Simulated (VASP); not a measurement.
# NaSi11HN16 (a cell with a defect) in VASP: a series of runs

The runs below take NaSi11HN16 (a cell with a defect) through single point, with PBE.

All numbers are computed with VASP 6.6.1; they aren't measurements. Logs are shortened: lines on timing, memory, paths and dates and some standing lists are left out, and cuts for length are marked.

## Step 1: The cell of the first run

The cell holds a defect, 29 atoms: a = 7.663 Å, b = 7.663 Å, c = 5.852 Å, α = 90.00°, β = 90.00°, γ = 120.00°.

## Step 2: Single point, PBE

Contents of INCAR:

```
ALGO     = Normal         # electronic algorithm
EDIFF    = 1E-6           # SCF threshold, eV
ENCUT    = 520            # plane-wave cutoff, eV
GGA      = PE             # functional
GGA_COMPAT= F            
ISIF     = 2              # what is computed and relaxed
ISMEAR   = -1             # smearing method
LASPH    = T              # aspherical terms in the spheres
LCHARG   = T              # write CHGCAR
LELF     = T              # ELF
LREAL    = F              # projectors in reciprocal space
LVHAR    = T            
LWAVE    = F              # write WAVECAR
NBANDS   = 86             # bands
NELECT   = 134.0        
NELM     = 120            # most SCF steps
PREC     = Accurate       # precision mode
SIGMA    = 0.01           # smearing width, eV
```

Contents of KPOINTS:

```
k-points
0
Gamma
  1 1 1
```

Contents of POSCAR:

```
NaSi11HN16
1.0
    7.6633883346      0.0000000000      0.0000000000
   -3.8316941673      6.6366889768      0.0000000000
    0.0000000000      0.0000000000      5.8522779955
Si N Na H
11 16 1 1
Direct
    0.2309303398      0.8255096946      0.3707198659
    0.3947576851      0.2343065016      0.1114406621
    0.8200759355      0.5883605823      0.1244008036
    0.1819372393      0.4115008790      0.3530717039
    0.5903973372      0.7626468693      0.3681303883
    0.7690835524      0.1749063116      0.1188093819
    0.2315666887      0.8245140092      0.8722900735
    0.8458620377      0.6103660512      0.6244948691
    0.1857683236      0.4058515821      0.8669070388
    0.5920948924      0.7634331010      0.8693968682
    0.7928359606      0.1743084982      0.6187613536
    0.3359454015      0.6722999978      0.3595667224
    0.6604546747      0.3271860939      0.1232571372
    0.9672070792      0.6641287019      0.3643271244
    0.3014259592      0.9709857016      0.1215241055
    0.6787414329      0.7083152578      0.1195845240
    0.3414186903      0.3340135797      0.3267293338
    0.0239905516      0.3416416226      0.1089339915
    0.7076567488      0.0296613379      0.3691346018
    0.3364663010      0.6680227894      0.8731574821
    0.7214655465      0.3518789238      0.6509475007
    0.9691273303      0.6762750564      0.8856538002
    0.2706289326      0.9303329141      0.6218081156
    0.6791313718      0.7049127901      0.6188139331
    0.3387847387      0.3163906716      0.8796158071
    0.0485803179      0.3273213861      0.6092804071
    0.7065948746      0.0283925659      0.8680227639
    0.4174382117      0.2294370400      0.5908784450
    0.6576329249      0.3266084903      0.8116654870
```

Potentials or basis: VASP PAW PBE potentials, release 64 (Si, N, Na_pv, H).

Started as:

```
cat potpaw_PBE.64/Si/POTCAR potpaw_PBE.64/N/POTCAR potpaw_PBE.64/Na_pv/POTCAR potpaw_PBE.64/H/POTCAR > POTCAR
mpirun -np 1 vasp_gam > vasp.out
```

OUTCAR:

```text
EDIFF = 1E-6
   ENCUT = 520
   GGA = PE
   ISIF = 2
   ISMEAR = -1
   LASPH = T
   LREAL = F
   NELECT = 134.0
   NELM = 120
   PREC = Accurate

 ion  position               nearest neighbor table
   1  0.231  0.826  0.371-  23 1.63  12 1.72  15 1.75  14 1.77   7 2.92   7 2.94   8 2.96   4 3.00
                             5 3.02   3 3.09   2 3.12
   2  0.395  0.234  0.111-  17 1.63  25 1.64  15 1.77  13 1.79  28 2.81   9 2.91   4 2.95   3 3.02
                             7 3.08   6 3.12   1 3.12
   3  0.820  0.588  0.124-  14 1.71  22 1.72  16 1.74  13 1.75   8 2.93   8 2.93   6 2.99   2 3.02
                             5 3.04  10 3.07   1 3.09   7 3.11
   4  0.182  0.412  0.353-  17 1.61  12 1.74  26 1.75  18 1.77   9 2.85   5 2.94   2 2.95   1 3.00
                             9 3.01  11 3.03   6 3.07
   5  0.590  0.763  0.368-  12 1.71  16 1.74  24 1.76  19 1.78  10 2.92  10 2.93   4 2.94   1 3.02
                             3 3.04  11 3.10   6 3.11   8 3.12
   6  0.769  0.175  0.119-  18 1.72  13 1.74  19 1.76  27 1.76  11 2.93  11 2.93   3 2.99   4 3.07
                            10 3.10   5 3.11   2 3.12   9 3.14
   7  0.232  0.825  0.872-  23 1.63  20 1.75  22 1.75  15 1.75   1 2.92   1 2.94   8 2.95  10 3.02
                             9 3.05   2 3.08   3 3.11
   8  0.846  0.610  0.624-  21 1.72  14 1.72  22 1.73  24 1.76   3 2.93   3 2.93   7 2.95   1 2.96
                            10 3.08   5 3.12
   9  0.186  0.406  0.867-  25 1.63  20 1.75  26 1.76  18 1.78   4 2.85   2 2.91  10 2.94  11 3.00
                             4 3.01   7 3.05   6 3.14
  10  0.592  0.763  0.869-  20 1.71  16 1.74  24 1.76  27 1.76   5 2.92   5 2.93   9 2.94   7 3.02
                             3 3.07   8 3.08  11 3.10   6 3.10
  11  0.793  0.174  0.619-  26 1.71  21 1.71  19 1.75  27 1.75   6 2.93   6 2.93   9 3.00   4 3.03
                            10 3.10   5 3.10
  12  0.336  0.672  0.360-   5 1.71   1 1.72   4 1.74
  13  0.660  0.327  0.123-   6 1.74   3 1.75   2 1.79
  14  0.967  0.664  0.364-   3 1.71   8 1.72   1 1.77
  15  0.301  0.971  0.122-   1 1.75   7 1.75   2 1.77
  16  0.679  0.708  0.120-   3 1.74   5 1.74  10 1.74
  17  0.341  0.334  0.327-   4 1.61   2 1.63  28 1.96
  18  0.024  0.342  0.109-   6 1.72   4 1.77   9 1.78
  19  0.708  0.030  0.369-  11 1.75   6 1.76   5 1.78
  20  0.336  0.668  0.873-  10 1.71   7 1.75   9 1.75
  21  0.721  0.352  0.651-  29 1.03  11 1.71   8 1.72  28 2.06
  22  0.969  0.676  0.886-   3 1.72   8 1.73   7 1.75
  23  0.271  0.930  0.622-   1 1.63   7 1.63  28 1.99
  24  0.679  0.705  0.619-   8 1.76  10 1.76   5 1.76
  25  0.339  0.316  0.880-   9 1.63   2 1.64  28 2.02
  26  0.049  0.327  0.609-  11 1.71   4 1.75   9 1.76
  27  0.707  0.028  0.868-  11 1.75   6 1.76  10 1.76
  28  0.417  0.229  0.591-  17 1.96  23 1.99  25 2.02  21 2.06   2 2.81
  29  0.658  0.327  0.812-  21 1.03

  LATTYP: Found a hexagonal cell.
 ALAT       =     7.6633883346
 C/A-ratio  =     0.7636671587

  Lattice vectors:

 A1 = (   7.6633883346,   0.0000000000,   0.0000000000)
 A2 = (  -3.8316941673,   6.6366889768,   0.0000000000)
 A3 = (   0.0000000000,   0.0000000000,   5.8522779955)

Analysis of symmetry for initial positions (statically):
=====================================================================
 Subroutine PRICEL returns:
 Original cell was already a primitive cell.

 Routine SETGRP: Setting up the symmetry group for a
 hexagonal supercell.

 Subroutine GETGRP returns: Found  1 space group operations
 (whereof  1 operations were pure point group operations)
 out of a pool of 24 trial point group operations.

The static configuration has the point symmetry C_1 .

Analysis of symmetry for dynamics (positions and initial velocities):
=====================================================================
 Subroutine PRICEL returns:
 Original cell was already a primitive cell.

 Routine SETGRP: Setting up the symmetry group for a
 hexagonal supercell.

 Subroutine GETGRP returns: Found  1 space group operations
 (whereof  1 operations were pure point group operations)
 out of a pool of 24 trial point group operations.

The dynamic configuration has the point symmetry C_1 .

 Subroutine INISYM returns: Found  1 space group operations
 (whereof  1 operations are pure point group operations),
 and found     1 'primitive' translations

----------------------------------------------------------------------------------------

                                     Primitive cell

  volume of cell :     297.6441

  direct lattice vectors                    reciprocal lattice vectors
     7.663388335  0.000000000  0.000000000     0.130490581  0.075338772  0.000000000
    -3.831694167  6.636688977  0.000000000     0.000000000  0.150677545  0.000000000
     0.000000000  0.000000000  5.852277995     0.000000000  0.000000000  0.170873633

  length of vectors
     7.663388335  7.663388335  5.852277995     0.150677545  0.150677545  0.170873633

  position of ions in fractional coordinates (direct lattice)
     0.230930340  0.825509695  0.370719866
     0.394757685  0.234306502  0.111440662
     0.820075936  0.588360582  0.124400804
     0.181937239  0.411500879  0.353071704
     0.590397337  0.762646869  0.368130388
     0.769083552  0.174906312  0.118809382
[... 21 lines left out ...]
     0.417438212  0.229437040  0.590878445
     0.657632925  0.326608490  0.811665487

  ion indices of the primitive-cell ions
   primitive index   ion index
                 1           1
                 2           2
                 3           3
                 4           4
                 5           5
                 6           6
[... 21 lines left out ...]
                28          28
                29          29

----------------------------------------------------------------------------------------

 KPOINTS: k-points

Automatic generation of k-mesh.
 Grid dimensions read from file:
 generate k-points for:    1    1    1

 Generating k-lattice:

  Cartesian coordinates                     Fractional coordinates (reciprocal lattice)
     0.130490581  0.075338772  0.000000000     1.000000000 -0.000000000  0.000000000
     0.000000000  0.150677545  0.000000000     0.000000000  1.000000000  0.000000000
     0.000000000  0.000000000  0.170873633     0.000000000  0.000000000  1.000000000

  Length of vectors
     0.150677545  0.150677545  0.170873633

  Shift w.r.t. Gamma in fractional coordinates (k-lattice)
     0.000000000  0.000000000  0.000000000

 Subroutine IBZKPT returns following result:
 ===========================================

 Found      1 irreducible k-points:

 Following reciprocal coordinates:
            Coordinates               Weight
  0.000000  0.000000  0.000000      1.000000
   k-points           NKPTS =      1   k-points in BZ     NKDIM =      1   number of bands    NBANDS=     86
   number of dos      NEDOS =    301   number of ions     NIONS =     29
   total plane-waves  NPLWV = 172800
   dimension x,y,z NGX =    60 NGY =   60 NGZ =   48
   dimension x,y,z NGXF=   120 NGYF=  120 NGZF=   96
   ions per type =              11  16   1   1
   NGX,Y,Z   is equivalent  to a cutoff of  13.02, 13.02, 13.64 a.u.
   NGXF,Y,Z  is equivalent  to a cutoff of  26.03, 26.03, 27.27 a.u.
 SYSTEM =  unknown system
   PREC   = accura    normal or accurate (medium, high low for compatibility)
   ISTART =      0    job   : 0-new  1-cont  2-samecut
   ICHARG =      2    charge: 1-file 2-atom 10-const
   ISPIN  =      1    spin polarized calculation?
   LNONCOLLINEAR =      F non collinear calculations
   LSORBIT =      F    spin-orbit coupling
   LASPH  =      T    aspherical Exc in radial PAW
   ENCUT  =  520.0 eV  38.22 Ry    6.18 a.u.  14.25 14.25 10.88*2*pi/ulx,y,z
   NELM   =    120;   NELMIN=  2; NELMDL= -5     # of ELM steps
   EDIFF  = 0.1E-05   stopping-criterion for ELM
   LREAL  =      F    real-space projection
   EDIFFG = 0.1E-04   stopping-criterion for IOM
   NSW    =      0    number of steps for IOM
   IBRION =     -1    ionic relax: 0-MD 1-quasi-New 2-CG
   NFREE  =      0    steps in history (QN), initial steepest desc. (CG)
   ISIF   =      2    stress and relaxation
   ISYM   =      2    0-nonsym 1-usesym 2-fastsym
   POTIM  = 0.5000    time-step for ionic-motion
   TEBEG  =    0.0;   TEEND  =   0.0 temperature during run
   PSTRESS=    0.0 pullay stress
   NELECT =     134.0000    total number of electrons
   NUPDOWN=      -1.0000    fix difference up-down
   EMIN   =  10.00;   EMAX   =-10.00  energy-range for DOS
   EFERMI =   0.00;   METHOD = LEGACY
   ISMEAR =    -1;   SIGMA  =   0.01  broadening in eV -4-tet -1-fermi 0-gaus
   EFERMI_NEDOS =   21; number of points for ismear=-14 and -15
   IALGO  =     38    algorithm
   IMIX   =      4    mixing-type and parameters
     AMIX     =   0.40;   BMIX     =  1.00
     AMIX_MAG =   1.60;   BMIX_MAG =  1.00
  volume/ion in A,a.u.               =      10.26        69.26
  Fermi-wavevector in a.u.,A,eV,Ry     =   1.254712  2.371062 21.419678  1.574302
  Thomas-Fermi vector in A             =   2.388504
   LORBIT       =      0    0 simple, 1 ext, 2 COOP (PROOUT), +10 PAW based schemes
   GGA     = PE    functional components
   LHFCALC =     F    Hartree Fock is set to
   AEXX    =    0.0000 exact exchange contribution
   IVDW    =     0    specifies the selected vdW correction
   LEPSILON=     F    determine dielectric tensor
   LRPA    =     F    only Hartree local field effects (RPA)
 non-spin polarized calculation
  energy-cutoff  :      520.00
  volume of cell :      297.64
 maximum number of plane-waves:      3980
 NGX is ok and might be reduce to    60
   NGX = 29   NGY = 29   NGZ = 21

 number of electron     134.0000010 magnetization

 Free energy of the ion-electron system (eV)
  ---------------------------------------------------
  ext. energy  EPLUGINS =         0.00000000
  ---------------------------------------------------
  free energy    TOTEN  =      -203.64102665 eV

  energy without entropy =     -203.64102665  energy(sigma->0) =     -203.64102665

 E-fermi :   7.3078     XC(G=0): -10.7358

 val. band max:        7.0182599441   @ k =   0.0000   0.0000   0.0000
 cond. band min:      10.1641593974   @ k =   0.0000   0.0000   0.0000
 fundamental gap:      3.1458994532
 Fermi energy:         7.3077680448

 k-point     1 :       0.0000    0.0000    0.0000
  band No.  band energies     occupation
      1     -14.3510      2.00000
      2     -14.2564      2.00000
      3     -14.2394      2.00000
      4     -12.0609      2.00000
      5     -10.6743      2.00000
      6     -10.4219      2.00000
[... 71 lines left out ...]
     78      12.9295      0.00000
     79      13.1704      0.00000
 [bands above 79 left out]

------------------------ aborting loop because EDIFF is reached ----------------------------------------

  FORCE on cell =-STRESS in cart. coord.  units (eV):
  Direction    XX          YY          ZZ          XY          YZ          ZX
  --------------------------------------------------------------------------------------
  -------------------------------------------------------------------------------------
  Total       36.8330182     30.4429079     59.7238952     -1.9754188      1.1762002      0.4087244
  in kB      198.2670948    163.8700058    321.4855524    -10.6334090      6.3313245      2.2001075
  external PRESSURE =     227.8742177 kB  Pullay stress =       0.0000000 kB

 VOLUME and BASIS-vectors are now :
 -----------------------------------------------------------------------------
  energy-cutoff  :      520.00
  volume of cell :      297.64
      direct lattice vectors                 reciprocal lattice vectors
     7.663388335  0.000000000  0.000000000     0.130490581  0.075338772  0.000000000
    -3.831694167  6.636688977  0.000000000     0.000000000  0.150677545  0.000000000
     0.000000000  0.000000000  5.852277995     0.000000000  0.000000000  0.170873633

 POSITION                                       TOTAL-FORCE (eV/Angst)
 -----------------------------------------------------------------------------------
     -1.39339      5.47865      2.16956        -0.063183      0.259835      0.230605
      2.12739      1.55502      0.65218         0.080301      0.141650     -0.076384
      4.03014      3.90477      0.72803         0.079584      0.200411     -0.068900
     -0.18249      2.73100      2.06627        -0.272990     -0.125573     -0.055577
      1.60221      5.06145      2.15440         0.434893     -0.212007     -0.120129
      5.22360      1.16080      0.69531         0.198014     -0.179487     -0.105083
[... 21 lines left out ...]
      2.31986      1.52270      3.45798        -0.190000      0.156406     -0.016395
      3.78823      2.16760      4.75009         0.113545      0.043046     -0.350863
 -----------------------------------------------------------------------------------
    total drift:                               -0.000816     -0.000122      0.000460

  FREE ENERGIE OF THE ION-ELECTRON SYSTEM (eV)
  ---------------------------------------------------
  free  energy   TOTEN  =      -203.6410266493 eV

  energy  without entropy=     -203.6410266493  energy(sigma->0) =     -203.64102665
```

Wall time 52 s (1 thread of Intel Xeon 8259CL, shared host); peak memory 0.41 GiB.

What came out:

| Quantity | Value |
| --- | --- |
| Free energy | -203.6410 eV |
| Largest force | 1.297 eV/Å |

Forces on the atoms (eV/Å):
```
Si  -0.063  0.260  0.231
Si   0.080  0.142 -0.076
Si   0.080  0.200 -0.069
Si  -0.273 -0.126 -0.056
Si   0.435 -0.212 -0.120
Si   0.198 -0.179 -0.105
Si  -0.193  0.281 -0.169
Si   0.324  0.309  0.012
Si  -0.326 -0.157 -0.014
Si   0.416 -0.057  0.172
Si   0.108 -0.345  0.021
N   -0.126  0.050  0.154
N   -0.304 -0.147 -0.252
N   -0.420 -0.268  0.411
N    0.180 -0.417  0.094
N   -0.431  0.340  0.052
N    0.023  0.027 -0.047
N    0.017  0.087  0.154
N   -0.002  0.798  0.140
N   -0.082 -0.004  0.000
N    0.333  0.060  0.365
N   -0.381 -0.057 -0.449
N   -0.058 -1.291 -0.112
N   -0.409  0.293 -0.062
N    0.140 -0.293  0.112
N    0.734  0.032  0.018
N    0.075  0.473 -0.038
Na  -0.190  0.156 -0.016
H    0.114  0.043 -0.351
```

Caveat: the k points lie up to 1.07 Å⁻¹ apart, too coarse for converged energies, forces and pressures; the cell carries a net charge on a neutralising background, which shifts energy and pressure; the cell is charged against a uniform background, so pressure and absolute levels hang on convention.

(Part 1 of 2 ends here.)
